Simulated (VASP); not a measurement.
# Sn2Pt (Fm-3m) in VASP: single point with r2SCAN

Aim: the single point of Sn2Pt with r2SCAN.

All numbers are computed with VASP 6.6.1; they aren't measurements. Logs are shortened: lines on timing, memory, paths and dates and some standing lists are left out, and cuts for length are marked.

### 1 The cell of the first run

It takes space group Fm-3m (No. 225, cubic). Conventional cell: a = 6.486 Å, b = 6.486 Å, c = 6.486 Å, α = 90.00°, β = 90.00°, γ = 90.00°. Sn (site symmetry -43m) has 4 Pt at 2.81 Å and 6 Sn at 3.24 Å within 3.7 Å. Within 3.7 Å of Pt (site symmetry m-3m) lie 8 Sn at 2.81 Å.

### 2 Single point, r2SCAN

Contents of POSCAR:

```
Sn2Pt
1.0
    0.0000000000      3.2430962045      3.2430962045
    3.2430962045      0.0000000000      3.2430962045
    3.2430962045      3.2430962045      0.0000000000
Sn Pt
2 1
Direct
    0.7500000000      0.7500000000      0.7500000000
    0.2500000000      0.2500000000      0.2500000000
    0.0000000000      0.0000000000      0.0000000000
```

Contents of INCAR.step1:

```
SYSTEM = Sn2Pt
  ALGO = Normal
  EDIFF = 1E-4
  ENCUT = 520
  GGA = PE
  ISMEAR = -1
  LASPH = .True.
  LCHARG = .False.
  LREAL = .False.
  LWAVE = .True.
  NBANDS = 26
  NELM = 100
  PREC = Accurate
  SIGMA = 0.03
```

Contents of INCAR.step2:

```
SYSTEM = Sn2Pt
  ALGO = Normal
  EDIFF = 1E-6
  ENCUT = 520
  ISIF = 2
  ISMEAR = -1
  ISTART = 1
  LASPH = .True.
  LCHARG = .False.
  LMIXTAU = .True.
  LREAL = .False.
  LWAVE = .False.
  METAGGA = R2SCAN
  NBANDS = 26
  NELM = 100
  PREC = Accurate
  SIGMA = 0.03
```

Contents of KPOINTS:

```
k-points
0
Gamma
  10 10 10
  0 0 0
```

Potentials or basis: VASP PAW PBE potentials, release 64 (Sn_d, Pt).

Command:

```console
> cat potpaw_PBE.64/Sn_d/POTCAR potpaw_PBE.64/Pt/POTCAR > POTCAR
> cp INCAR.step1 INCAR
> mpirun -np 1 vasp_std > vasp.out
> cp INCAR.step2 INCAR
> mpirun -np 1 vasp_std > vasp.out
```

OUTCAR:

```text
SYSTEM = Sn2Pt
   EDIFF = 1E-6
   ENCUT = 520
   ISIF = 2
   ISMEAR = -1
   ISTART = 1
   LASPH = .True.
   LREAL = .False.
   METAGGA = R2SCAN
   NELM = 100
   PREC = Accurate

 ion  position               nearest neighbor table
   1  0.750  0.750  0.750-   3 2.81   3 2.81   3 2.81   3 2.81   2 3.24   2 3.24   2 3.24   2 3.24
                             2 3.24   2 3.24
   2  0.250  0.250  0.250-   3 2.81   3 2.81   3 2.81   3 2.81   1 3.24   1 3.24   1 3.24   1 3.24
                             1 3.24   1 3.24
   3  0.000  0.000  0.000-   1 2.81   1 2.81   1 2.81   1 2.81   2 2.81   2 2.81   2 2.81   2 2.81

  LATTYP: Found a face centered cubic cell.
 ALAT       =     6.4861924090

  Lattice vectors:

 A1 = (   0.0000000000,   3.2430962045,   3.2430962045)
 A2 = (   3.2430962045,   0.0000000000,   3.2430962045)
 A3 = (   3.2430962045,   3.2430962045,   0.0000000000)

Analysis of symmetry for initial positions (statically):
=====================================================================
 Subroutine PRICEL returns:
 Original cell was already a primitive cell.

 Routine SETGRP: Setting up the symmetry group for a
 face centered cubic supercell.

 Subroutine GETGRP returns: Found 48 space group operations
 (whereof 48 operations were pure point group operations)
 out of a pool of 48 trial point group operations.

The static configuration has the point symmetry O_h .

Analysis of symmetry for dynamics (positions and initial velocities):
=====================================================================
 Subroutine PRICEL returns:
 Original cell was already a primitive cell.

 Routine SETGRP: Setting up the symmetry group for a
 face centered cubic supercell.

 Subroutine GETGRP returns: Found 48 space group operations
 (whereof 48 operations were pure point group operations)
 out of a pool of 48 trial point group operations.

The dynamic configuration has the point symmetry O_h .

 Subroutine INISYM returns: Found 48 space group operations
 (whereof 48 operations are pure point group operations),
 and found     1 'primitive' translations

----------------------------------------------------------------------------------------

                                     Primitive cell

  volume of cell :      68.2197

  direct lattice vectors                    reciprocal lattice vectors
[... 79 lines left out ...]
 SYSTEM =  Sn2Pt
   PREC   = accura    normal or accurate (medium, high low for compatibility)
   ISTART =      1    job   : 0-new  1-cont  2-samecut
   ICHARG =      0    charge: 1-file 2-atom 10-const
   ISPIN  =      1    spin polarized calculation?
   LNONCOLLINEAR =      F non collinear calculations
   LSORBIT =      F    spin-orbit coupling
   LASPH  =      T    aspherical Exc in radial PAW
   ENCUT  =  520.0 eV  38.22 Ry    6.18 a.u.   8.53  8.53  8.53*2*pi/ulx,y,z
   NELM   =    100;   NELMIN=  2; NELMDL=  0     # of ELM steps
   EDIFF  = 0.1E-05   stopping-criterion for ELM
   LREAL  =      F    real-space projection
[... 7 lines left out ...]
   TEBEG  =    0.0;   TEEND  =   0.0 temperature during run
   PSTRESS=    0.0 pullay stress
   NELECT =      38.0000    total number of electrons
   NUPDOWN=      -1.0000    fix difference up-down
   EMIN   =  10.00;   EMAX   =-10.00  energy-range for DOS
   EFERMI =   0.00;   METHOD = LEGACY
   ISMEAR =    -1;   SIGMA  =   0.03  broadening in eV -4-tet -1-fermi 0-gaus
   EFERMI_NEDOS =   21; number of points for ismear=-14 and -15
   IALGO  =     38    algorithm
   IMIX   =      4    mixing-type and parameters
     AMIX     =   0.40;   BMIX     =  1.00
     AMIX_MAG =   1.60;   BMIX_MAG =  1.00
  volume/ion in A,a.u.               =      22.74       153.46
  Fermi-wavevector in a.u.,A,eV,Ry     =   1.346996  2.545453 24.686374  1.814397
  Thomas-Fermi vector in A             =   2.474782
   LORBIT       =      0    0 simple, 1 ext, 2 COOP (PROOUT), +10 PAW based schemes
   METAGGA = R2SCAN    functional components
   LHFCALC =     F    Hartree Fock is set to
   AEXX    =    0.0000 exact exchange contribution
   IVDW    =     0    specifies the selected vdW correction
   LEPSILON=     F    determine dielectric tensor
   LRPA    =     F    only Hartree local field effects (RPA)
 non-spin polarized calculation
  energy-cutoff  :      520.00
  volume of cell :       68.22
 maximum number of plane-waves:      1854
 NGX is ok and might be reduce to    36
   NGX = 17   NGY = 17   NGZ = 17

 number of electron      38.0000004 magnetization

 Free energy of the ion-electron system (eV)
  ---------------------------------------------------
  ext. energy  EPLUGINS =         0.00000000
  ---------------------------------------------------
  free energy    TOTEN  =      -102.31957445 eV

  energy without entropy =     -102.31686516  energy(sigma->0) =     -102.31821980

 E-fermi :   9.1971     XC(G=0): -11.9201

 val. band max:        9.1123494047   @ k =  -0.4000   0.5000   0.1000
 cond. band min:       9.2169517196   @ k =  -0.3000   0.1000   0.0000
 fundamental gap:      0.1046023149
 Fermi energy:         9.1970532066

 k-point     1 :       0.0000    0.0000    0.0000
  band No.  band energies     occupation
      1     -13.4951      2.00000
      2     -13.4951      2.00000
      3     -13.3964      2.00000
      4     -13.3964      2.00000
      5     -13.3964      2.00000
      6     -13.2544      2.00000
[... 685 lines left out ...]
     25      18.2460      0.00000
     26      18.7660      0.00000

 [... further k-points ...]

------------------------ aborting loop because EDIFF is reached ----------------------------------------

  FORCE on cell =-STRESS in cart. coord.  units (eV):
  Direction    XX          YY          ZZ          XY          YZ          ZX
  --------------------------------------------------------------------------------------
  -------------------------------------------------------------------------------------
  Total        0.0178543      0.0178543      0.0178543     -0.0000000      0.0000000     -0.0000000
  in kB        0.4193195      0.4193195      0.4193195     -0.0000000      0.0000000     -0.0000000
  external PRESSURE =       0.4193195 kB  Pullay stress =       0.0000000 kB

 VOLUME and BASIS-vectors are now :
 -----------------------------------------------------------------------------
  energy-cutoff  :      520.00
  volume of cell :       68.22
      direct lattice vectors                 reciprocal lattice vectors
     0.000000000  3.243096205  3.243096205    -0.154173656  0.154173656  0.154173656
     3.243096205  0.000000000  3.243096205     0.154173656 -0.154173656  0.154173656
     3.243096205  3.243096205  0.000000000     0.154173656  0.154173656 -0.154173656

 POSITION                                       TOTAL-FORCE (eV/Angst)
 -----------------------------------------------------------------------------------
      4.86464      4.86464      4.86464         0.000000      0.000000      0.000000
      1.62155      1.62155      1.62155        -0.000000     -0.000000     -0.000000
      0.00000      0.00000      0.00000        -0.000000      0.000000      0.000000
 -----------------------------------------------------------------------------------
    total drift:                                0.000000      0.000000      0.000000

  FREE ENERGIE OF THE ION-ELECTRON SYSTEM (eV)
  ---------------------------------------------------
  free  energy   TOTEN  =      -102.3195744462 eV

  energy  without entropy=     -102.3168651611  energy(sigma->0) =     -102.31821980
```

Wall time 4.3 min (1 thread of Intel Xeon Platinum 8259CL at 2.50GHz (Skylake/Cascade Lake), shared host); peak memory 0.26 GiB.

Results:

- Free energy: -102.3196 eV
- Pressure: 0.0 GPa
- Band gap on the k mesh: zero (bands 19 and 20 overlap by 3.42 eV)

Levels at points of the mesh, in eV from the Fermi level:
```csv
k point,band 17,band 18,band 19,band 20,band 21,band 22
"(0.00, 0.00, 0.00)",-2.91,2.41,2.41,2.41,2.71,2.71
"(0.50, 0.00, 0.00)",-3.75,-0.77,-0.77,0.90,0.98,2.82
"(0.50, 0.50, 0.00)",-3.68,-3.54,-3.54,-0.61,2.20,7.34
```

Caveat: the PAW data sets were made with another functional, which shifts forces and pressure a little; spin-orbit coupling is left out, which moves the levels of the heavy elements.

The gap in the log of VASP goes by the Fermi energy; the results here count the filled bands.